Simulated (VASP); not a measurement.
# Mg on the Ga site in a supercell of GaN, part 6 of 7

How easily does Mg on the Ga site form in GaN? The host is relaxed first, then a supercell is run with and without the defect. The start is a cell from a database of measured crystal structures.

VASP 6.6.1, plane waves and PAW; the level of theory is named at each step.

So far. Step 7 (Relaxing the atoms): The run ended after 4 ionic steps, 0.020 eV below its first step, once the forces on the free atoms met EDIFFG = -0.03. Step 7 (Relaxing the atoms): Energy at zero smearing: -17.03300 eV.

The database entry behind the starting cell differs from later determinations by our own check (about 0.3 % short, ideal inner coordinate), so it need not match the best structure at ambient conditions.

### Step 8. The defect cell, spin collinear, charge 0

This step: PBEsol, spin-polarised, with small moments to start from; plane waves and PAW (Mg, Ga, N) (VASP 6.6.1).

System of this step: MgGa63N64. The cell holds 128 atoms: 1 Mg, 63 Ga and 64 N. Its edges and angles: a = 12.865 Å, b = 12.865 Å, c = 10.481 Å, α = 90.0°, β = 90.0°, γ = 120.0°. It derives from GaN. Nearest the centre at fractional (0.167, 0.083, 0.250): Mg1 at 0.02 Å, N65 at 1.96 Å, N105 at 1.97 Å, N103 at 1.98 Å, N97 at 2.00 Å, Ga40 at 3.17 Å, Ga33 at 3.17 Å, Ga31 at 3.18 Å.

Atoms within 3.3 Å of the defect's centre start slightly displaced, with symmetry off, so that a distortion can develop. The atoms relax at the host's fixed cell.

The input, INCAR:

```
SYSTEM = MgGa63N64
PREC = Normal
ENCUT = 400
EDIFF = 1E-05
NELM = 120
ISMEAR = 0
SIGMA = 0.05
LREAL = Auto
ALGO = Fast
GGA = PS
NBANDS = 352
ISPIN = 2
MAGMOM = 0.6 0 0 0 0 0 0 0 0 0 0 0 0 0 0 0 0 0 0 0 0 0 0 0 0 0 0 0 0 0 0 0 0 0 0 0 0 0 0 0 0 0 0 0 0 0 0 0 0 0 0 0 0 0 0 0 0 0 0 0 0 0 0 0 0.6 0 0 0 0 0 0 0 0 0 0 0 0 0 0 0 0 0 0 0 0 0 0 0 0 0 0 0 0 0 0 0 0 0 0 0 0 0 0.6 0 0.6 0 0 0 0 0 0 0 0 0 0 0 0 0 0 0 0 0 0 0 0 0 0 0
LORBIT = 11
LWAVE = True
LCHARG = .TRUE.
NCORE = 4
LASPH = .TRUE.
IBRION = 2
NSW = 50
ISIF = 2
EDIFFG = -0.03
POTIM = 0.4
MAXMIX = 40
ISYM = 0
```

The input, POSCAR:

```
MgGa63N64
1.0
   12.8645120352      0.0000000000      0.0000000000
   -6.4322560176     11.1409942296      0.0000000000
    0.0000000000      0.0000000000     10.4812921330
Mg Ga N
1 63 64
Direct
    0.1667820100      0.0829776100      0.2514694000
    0.1666666700      0.0833333300      0.7496363600
    0.1709827200      0.3358835900      0.2476221000
[... 3 atom lines left out ...]
    0.1690302100      0.8361405700      0.2492684600
[... 1 atom line left out ...]
    0.4189001300      0.0835864900      0.2475082800
[... 1 atom line left out ...]
    0.4140306100      0.3327700700      0.2491806200
[... 13 atom lines left out ...]
    0.9181759600      0.0816694600      0.2548514000
[... 5 atom lines left out ...]
    0.9181162300      0.8375728300      0.2483976200
[... 1 atom line left out ...]
    0.0829204600      0.1650899800      0.4957974600
    0.0807417900      0.1680202700      0.0024691600
[... 4 atom lines left out ...]
    0.0839310900      0.9146245600      0.5037035500
    0.0861625700      0.9189386300      0.0029704800
    0.3363064400      0.1689395700      0.4998527300
    0.3298242800      0.1663030200      0.9974338200
    0.3333333300      0.4166666700      0.4996363600
    0.3333333300      0.4166666700      0.9996363600
[... 2 atom lines left out ...]
    0.3333333300      0.9166666700      0.4996363600
    0.3333333300      0.9166666700      0.9996363600
[... 14 atom lines left out ...]
    0.8333333300      0.9166666700      0.4996363600
    0.8333333300      0.9166666700      0.9996363600
    0.1691330200      0.0831970700      0.4370532700
    0.1687717900      0.0798794700      0.9361873500
    0.1666666700      0.3333333300      0.4378636400
    0.1666666700      0.3333333300      0.9378636400
[... 2 atom lines left out ...]
    0.1666666700      0.8333333300      0.4378636400
    0.1666666700      0.8333333300      0.9378636400
    0.4166666700      0.0833333300      0.4378636400
    0.4166666700      0.0833333300      0.9378636400
    0.4166666700      0.3333333300      0.4378636400
    0.4166666700      0.3333333300      0.9378636400
[... 12 atom lines left out ...]
    0.9166666700      0.0833333300      0.4378636400
    0.9166666700      0.0833333300      0.9378636400
[... 4 atom lines left out ...]
    0.9166666700      0.8333333300      0.4378636400
    0.9166666700      0.8333333300      0.9378636400
    0.0828262000      0.1686385800      0.1845133000
    0.0833333300      0.1666666700      0.6878636400
[... 2 atom lines left out ...]
    0.0833333300      0.6666666700      0.1878636400
[... 1 atom line left out ...]
    0.0821414300      0.9149686700      0.1880221100
    0.0833333300      0.9166666700      0.6878636400
    0.3347128700      0.1636901800      0.1908121900
    0.3333333300      0.1666666700      0.6878636400
    0.3333333300      0.4166666700      0.1878636400
[... 3 atom lines left out ...]
    0.3333333300      0.9166666700      0.1878636400
[... 1 atom line left out ...]
    0.5833333300      0.1666666700      0.1878636400
[... 11 atom lines left out ...]
    0.8333333300      0.6666666700      0.1878636400
[... 1 atom line left out ...]
    0.8333333300      0.9166666700      0.1878636400
    0.8333333300      0.9166666700      0.6878636400
```

The input, KPOINTS:

```
Automatic mesh
0
Gamma
1 1 1
0 0 0
```

The projector-augmented-wave data sets are Mg, Ga and N (PBE family, release 64).

Started as:

```console
> mpirun -np 16 vasp_gam
```

What it wrote:

```text
[banner, memory and clock lines left out]
running   16 mpi-ranks, on    1 nodes
 distrk:  each k-point on   16 cores,    1 groups
 distr:  one band on    4 cores,    4 groups

 POSCAR found type information on POSCAR MgGaN
 POSCAR found :  3 types and     128 ions
 [... a notice as in an earlier step ...]

 LDA part: xc-table for (Slater+PW92), standard interpolation
 POSCAR, INCAR and KPOINTS ok, starting setup
 FFT: planning ... GRIDC
 FFT: planning ... GRID_SOFT
 FFT: planning ... GRID
 WAVECAR not read
 entering main loop
       N       E                     dE             d eps       ncg     rms          rms(c)
DAV:   1     0.339135238208E+04    0.33914E+04   -0.22765E+05  1416   0.112E+03
DAV:   2    -0.545863372538E+03   -0.39372E+04   -0.36900E+04  1760   0.275E+02
DAV:   3    -0.937359985732E+03   -0.39150E+03   -0.38539E+03  1736   0.902E+01
DAV:   4    -0.948817249918E+03   -0.11457E+02   -0.11366E+02  1832   0.159E+01
DAV:   5    -0.949125234428E+03   -0.30798E+00   -0.30743E+00  1832   0.234E+00    0.699E+01
RMM:   6    -0.830513323255E+03    0.11861E+03   -0.42317E+02  1408   0.243E+01    0.290E+01
RMM:   7    -0.833155274526E+03   -0.26420E+01   -0.77391E+01  1408   0.105E+01    0.167E+01
RMM:   8    -0.831258951616E+03    0.18963E+01   -0.67468E+00  1408   0.388E+00    0.325E+00
RMM:   9    -0.831222295171E+03    0.36656E-01   -0.14342E+00  1497   0.140E+00    0.142E+00
RMM:  10    -0.831234727689E+03   -0.12433E-01   -0.39632E-01  1545   0.686E-01    0.894E-01
RMM:  11    -0.831241280462E+03   -0.65528E-02   -0.34036E-02  1506   0.230E-01    0.557E-01
RMM:  12    -0.831244678063E+03   -0.33976E-02   -0.94858E-03  1412   0.154E-01    0.238E-01
RMM:  13    -0.831243419672E+03    0.12584E-02   -0.63964E-03  1411   0.936E-02    0.790E-02
RMM:  14    -0.831243505064E+03   -0.85392E-04   -0.29991E-03  1419   0.651E-02    0.357E-02
RMM:  15    -0.831243534612E+03   -0.29548E-04   -0.43055E-04  1424   0.265E-02    0.226E-02
RMM:  16    -0.831243531070E+03    0.35414E-05   -0.10524E-04  1330   0.128E-02    0.478E-03
RMM:  17    -0.831243533309E+03   -0.22384E-05   -0.23350E-05   984   0.569E-03
   1 F= -.83124353E+03 E0= -.83122144E+03  d E =-.831244E+03  mag=     0.5301
 curvature:   0.00 expect dE= 0.000E+00 dE for cont linesearch  0.000E+00
 trial: gam= 0.00000 g(F)=  0.112E+01 g(S)=  0.000E+00 ort = 0.000E+00 (trialstep = 0.100E+01)
 search vector abs. value=  0.112E+01
 bond charge predicted
       N       E                     dE             d eps       ncg     rms          rms(c)
DAV:   1    -0.831654689813E+03   -0.41116E+00   -0.82121E+01  1504   0.142E+01    0.209E+00
RMM:   2    -0.831760316495E+03   -0.10563E+00   -0.15459E+00  1408   0.183E+00    0.107E+00
RMM:   3    -0.831752118054E+03    0.81984E-02   -0.18115E-01  1421   0.619E-01    0.546E-01
RMM:   4    -0.831749792511E+03    0.23255E-02   -0.48722E-02  1432   0.282E-01    0.234E-01
RMM:   5    -0.831751080845E+03   -0.12883E-02   -0.13163E-02  1560   0.134E-01    0.138E-01
RMM:   6    -0.831750920931E+03    0.15991E-03   -0.24097E-03  1420   0.673E-02    0.585E-02
RMM:   7    -0.831751025966E+03   -0.10504E-03   -0.81673E-04  1487   0.357E-02    0.369E-02
RMM:   8    -0.831751014127E+03    0.11839E-04   -0.13550E-04  1429   0.167E-02    0.148E-02
RMM:   9    -0.831751018841E+03   -0.47142E-05   -0.57529E-05  1235   0.950E-03
   2 F= -.83175102E+03 E0= -.83172623E+03  d E =-.507486E+00  mag=     0.0099
[... from here on, the cycles between the ionic steps are left out ...]
   3 F= -.83175547E+03 E0= -.83173074E+03  d E =-.511932E+00  mag=     0.0148
   4 F= -.83179914E+03 E0= -.83177438E+03  d E =-.436702E-01  mag=     0.0023
   5 F= -.83179994E+03 E0= -.83177518E+03  d E =-.444727E-01  mag=     0.0017
   6 F= -.83181394E+03 E0= -.83178924E+03  d E =-.140026E-01  mag=    -0.0016
   7 F= -.83181544E+03 E0= -.83179077E+03  d E =-.155011E-01  mag=    -0.0046
   8 F= -.83182059E+03 E0= -.83179596E+03  d E =-.514631E-02  mag=    -0.0047
   9 F= -.83182062E+03 E0= -.83179599E+03  d E =-.517954E-02  mag=    -0.0032
  10 F= -.83182210E+03 E0= -.83179751E+03  d E =-.147866E-02  mag=    -0.0108
  11 F= -.83182211E+03 E0= -.83179751E+03  d E =-.148756E-02  mag=    -0.0066
  12 F= -.83182302E+03 E0= -.83179843E+03  d E =-.918969E-03  mag=    -0.0037
  13 F= -.83182302E+03 E0= -.83179843E+03  d E =-.918934E-03  mag=    -0.0032
  14 F= -.83182347E+03 E0= -.83179887E+03  d E =-.441131E-03  mag=     0.0012
  15 F= -.83182348E+03 E0= -.83179889E+03  d E =-.458102E-03  mag=     0.0002
  16 F= -.83182369E+03 E0= -.83179909E+03  d E =-.208625E-03  mag=     0.0014
  17 F= -.83182374E+03 E0= -.83179914E+03  d E =-.255626E-03  mag=     0.0001
  18 F= -.83182383E+03 E0= -.83179923E+03  d E =-.910709E-04  mag=    -0.0005
  19 F= -.83182388E+03 E0= -.83179928E+03  d E =-.142849E-03  mag=    -0.0002
  20 F= -.83182399E+03 E0= -.83179940E+03  d E =-.110864E-03  mag=    -0.0001
  21 F= -.83182400E+03 E0= -.83179941E+03  d E =-.121803E-03  mag=    -0.0005
 curvature:  -0.64 expect dE=-0.158E-03 dE for cont linesearch -0.271E-06
 trial: gam= 0.56649 g(F)=  0.247E-03 g(S)=  0.000E+00 ort = 0.167E-04 (trialstep = 0.895E+00)
 search vector abs. value=  0.477E-03
 bond charge predicted
       N       E                     dE             d eps       ncg     rms          rms(c)
DAV:   1    -0.831824025608E+03   -0.24317E-04   -0.19867E-02  1472   0.250E-01    0.283E-02
RMM:   2    -0.831824047558E+03   -0.21951E-04   -0.32489E-04  1408   0.283E-02    0.129E-02
RMM:   3    -0.831824050460E+03   -0.29011E-05   -0.44812E-05  1148   0.998E-03
  22 F= -.83182405E+03 E0= -.83179946E+03  d E =-.471871E-04  mag=    -0.0012
 trial-energy change:   -0.000047  1 .order   -0.000070   -0.000230    0.000090
 step:   0.6425(harm=  0.6425)  dis= 0.00070  next Energy=  -831.824086 (dE=-0.824E-04)
 reached required accuracy - stopping structural energy minimisation
 writing wavefunctions
```

Run time: 5.3 min. Hardware: 16 MPI ranks of AMD EPYC 9R45, shared host; peak memory 3.8 GiB.

OUTCAR, selected parts (step 8):

```text
   NELECT =     511.0000    total number of electrons

 E-fermi :   2.7024

 spin component 1
 k-point     1 :       0.0000    0.0000    0.0000
  band No.  band energies     occupation
    ...
    253       2.3332      1.00000
    254       2.6413      0.95801
    255       2.6757      0.77484
    256       2.6766      0.76711
    257       4.4130      0.00000
    258       6.7137      0.00000
    259       6.7264      0.00000
    260       6.7463      0.00000
    261       6.7654      0.00000
    262       6.7659      0.00000
    ...

 spin component 2
 k-point     1 :       0.0000    0.0000    0.0000
  band No.  band energies     occupation
    ...
    252       2.3327      1.00000
    253       2.3332      1.00000
    254       2.6413      0.95801
    255       2.6757      0.77488
    256       2.6766      0.76715
    257       4.4130      0.00000
    258       6.7137      0.00000
    259       6.7264      0.00000
    260       6.7463      0.00000
    261       6.7654      0.00000
    ...

  Total      -23.7469639    -24.0070096    -31.9068225     -0.2608372     -0.0110904     -0.0011757
  in kB      -25.3271651    -25.6045152    -34.0300076     -0.2781942     -0.0118284     -0.0012540
  external PRESSURE =     -28.3205626 kB  Pullay stress =       0.0000000 kB

 POSITION                                       TOTAL-FORCE (eV/Angst)
 -----------------------------------------------------------------------------------
      1.61009      0.92853      2.60706        -0.002257     -0.001776      0.002105
      1.60847      0.92813      7.85759         0.005622      0.001253     -0.008863
     -0.00663      3.70435      2.61225        -0.002207     -0.000520      0.001117
      0.00079      3.71465      7.85630        -0.003147      0.006689      0.007341
     -1.60419      6.50009      2.61771         0.000641      0.001828      0.001249
     -1.60817      6.49863      7.85681         0.007949      0.005944     -0.008837
     -3.22602      9.28274      2.61342        -0.001298     -0.001940     -0.001912
     -3.21319      9.28336      7.85718        -0.003333     -0.002548      0.006048
      4.82191      0.94071      2.61343         0.002813     -0.003308     -0.010577
      4.82581      0.92759      7.85654         0.000146      0.004296      0.011937
      3.22480      3.70469      2.61247        -0.001768      0.000571      0.003017
      3.21650      3.71457      7.85663        -0.003977      0.007747     -0.010527
      1.60826      6.49771      2.61523         0.007347     -0.000613      0.016871
      1.60822      6.49709      7.85579        -0.002356     -0.007258      0.012946
      0.00010      9.28489      2.61523        -0.002936      0.002345      0.019248
     -0.00108      9.28471      7.85585        -0.002447      0.008478      0.025914
      8.04244      0.92550      2.61859        -0.004901     -0.000688     -0.003890
      8.04058      0.92853      7.85623         0.007178      0.009276      0.013191
      6.43166      3.71360      2.61522         0.004842     -0.004548      0.004744
      6.43190      3.71386      7.85700         0.014057     -0.019598     -0.010531
      4.82214      6.50160      2.61800        -0.001635     -0.003584      0.002904
      4.82467      6.49851      7.85655        -0.012967      0.013006     -0.010617
      3.21819      9.28504      2.61558         0.001226     -0.003529     -0.017191
      3.21815      9.28493      7.85603        -0.002903      0.011049      0.004074
[...]
-----------------------------------------------------------------------------------
    total drift:                                0.091370      0.004103     -0.522020

  FREE ENERGIE OF THE ION-ELECTRON SYSTEM (eV)
  ---------------------------------------------------
  free  energy   TOTEN  =      -831.8240504596 eV

  energy  without entropy=     -831.7748777592  energy(sigma->0) =     -831.79946411

 magnetization (x)
# of ion       s       p       d       tot
------------------------------------------
    1        0.000  -0.000  -0.000  -0.000
    2       -0.000  -0.000  -0.000  -0.000
    3        0.000   0.000  -0.000  -0.000
    4        0.000   0.000  -0.000   0.000
    5        0.000   0.000  -0.000   0.000
    6        0.000   0.000  -0.000   0.000
    7        0.000  -0.000  -0.000  -0.000
    8       -0.000  -0.000  -0.000  -0.000
    9        0.000   0.000  -0.000  -0.000
   10       -0.000   0.000  -0.000  -0.000
   11       -0.000  -0.000  -0.000  -0.000
   12        0.000   0.000  -0.000   0.000
   13       -0.000   0.000  -0.000  -0.000
   14        0.000   0.000  -0.000   0.000
   15        0.000   0.000  -0.000  -0.000
   16        0.000   0.000  -0.000   0.000
   17        0.000  -0.000  -0.000  -0.000
   18        0.000   0.000  -0.000   0.000
   19        0.000   0.000  -0.000   0.000
   20       -0.000   0.000  -0.000   0.000
   21        0.000  -0.000  -0.000  -0.000
   22        0.000   0.000  -0.000   0.000
   23        0.000   0.000  -0.000   0.000
[...]
--------------------------------------------------
tot          0.000  -0.000  -0.000  -0.000

[... 6 parts as in an earlier step ...]

[... 4 further parts left out ...]
```

The steps of the relaxation:

```csv
step,energy less that of the first step (eV),largest force (eV/Å)
1,0.0000,1.7428
2,-0.5075,0.4809
3,-0.5119,0.4503
4,-0.5556,0.1757
5,-0.5564,0.1831
6,-0.5704,0.1081
7,-0.5719,0.1237
8,-0.5771,0.0806
9,-0.5771,0.0877
10,-0.5786,0.0733
11,-0.5786,0.0684
12,-0.5795,0.0490
13,-0.5795,0.0492
14,-0.5799,0.0575
15,-0.5800,0.0552
16,-0.5802,0.0398
17,-0.5802,0.0370
18,-0.5803,0.0585
19,-0.5803,0.0303
20,-0.5805,0.0358
21,-0.5805,0.0348
22,-0.5805,0.0274
```

The atoms that moved most (Å):

```csv
atom,dx,dy,dz,length
N105,0.028,0.070,-0.054,0.092
N65,-0.030,0.001,0.073,0.079
Ga25,-0.024,0.031,-0.058,0.071
N66,-0.048,0.038,0.023,0.066
Ga42,0.053,0.009,0.037,0.065
Ga3,-0.046,-0.038,0.017,0.062
N103,0.006,-0.054,-0.024,0.059
Ga39,-0.018,0.039,-0.035,0.055
```

This step gave:

| Item | Value |
| --- | --- |
| electronic cycles | 103 |
| electrons | 511 |
| free energy (TOTEN) | -831.8241 eV |
| energy at zero smearing | -831.7995 eV |
| Fermi energy | 2.702 eV |
| moment of the cell, from the last line of the log | 0 μB |

The spin moment in the PAW sphere vanishes on all atoms.

Valence density in the ac plane at fractional y = 0.083, through the centre, with atoms of Mg and Ga and N within 0.45 Å of it. It is the smooth field of the valence electrons, not physical close to the nuclei.

Ten even steps from '0' (0.0 e/Å³) to '9' (3.5 e/Å³), each cell a mean:
```
1000136974100001378731000024886210001258852
0000137984100001489831000015997210001269952
0000013442000000234310000012443100000134421
0000001110000000011100000001111000000011110
0000000000000000000000000000000000000000000
0000000000000000000000000000000000000000000
1111100000011110000000111100000001111000000
0111000000001110000000111100000001110000000
0000000000000000000000000000000000000000000
0000000000000000000000000000000000000000000
0000000000000000000000000000000000000000000
0000013432100000123210000011232100000123321
1000136984100001378631000014786210001258852
0000137984100001489731000015896210001269952
0000013432000000245310000012453100000134421
0000000100000000011100000001111000000011110
0000000000000000000000000000000000000000000
0000000000000000000000000000000000000000000
1110000000001110000000111100000001111000000
0110000000001110000000111100000001110000000
0000000000000000000000000000000000000000000
0000000000000000000000000000000000000000000
0000000000000000000000000000000000000000000
0000012221000000122210000011221100000112211
```
Columns run along a (12.9 Å), rows up along c (10.5 Å). Atoms in or near the plane, at fractional coordinates: Mg at (0.17, 0.25), Ga at (0.17, 0.75), Ga at (0.42, 0.25), Ga at (0.42, 0.75), Ga at (0.67, 0.25), Ga at (0.67, 0.75), Ga at (0.92, 0.25), Ga at (0.92, 0.75), N at (0.17, 0.44), N at (0.17, 0.94), N at (0.42, 0.44), N at (0.42, 0.94), N at (0.67, 0.44), N at (0.67, 0.94) and more.

The run ended after 22 ionic steps, 0.581 eV below its first step, once the forces on the free atoms met EDIFFG = -0.03.

The 4 first neighbours (N) lie 1.97 Å from the site in the perfect crystal and 2.04 Å on average from the atom on it after the relaxation (+3.7 %).

Levels at the Fermi energy are partly filled: the carrier is shared among close levels or spread over a band.

(Continued in part 7 of 7.)

[Lines on the potential files, build, host, timing and source positions are cut from VASP's logs without a mark.]

[Logs are printed without paths, hosts, clocks, repeated set-up lines and the standing remarks that a program may print on its own settings, such as how far it seeks lower states.]

[Hosts, paths, dates, database ids (printed as entryN), source tags and the programs' standing remarks are cut or masked in the printed files.]

[In band tables of VASP the shares of atoms and orbitals are scaled to a sum of 1 inside the atoms' spheres.]

[Runs that stopped without an error message from VASP are left out.]
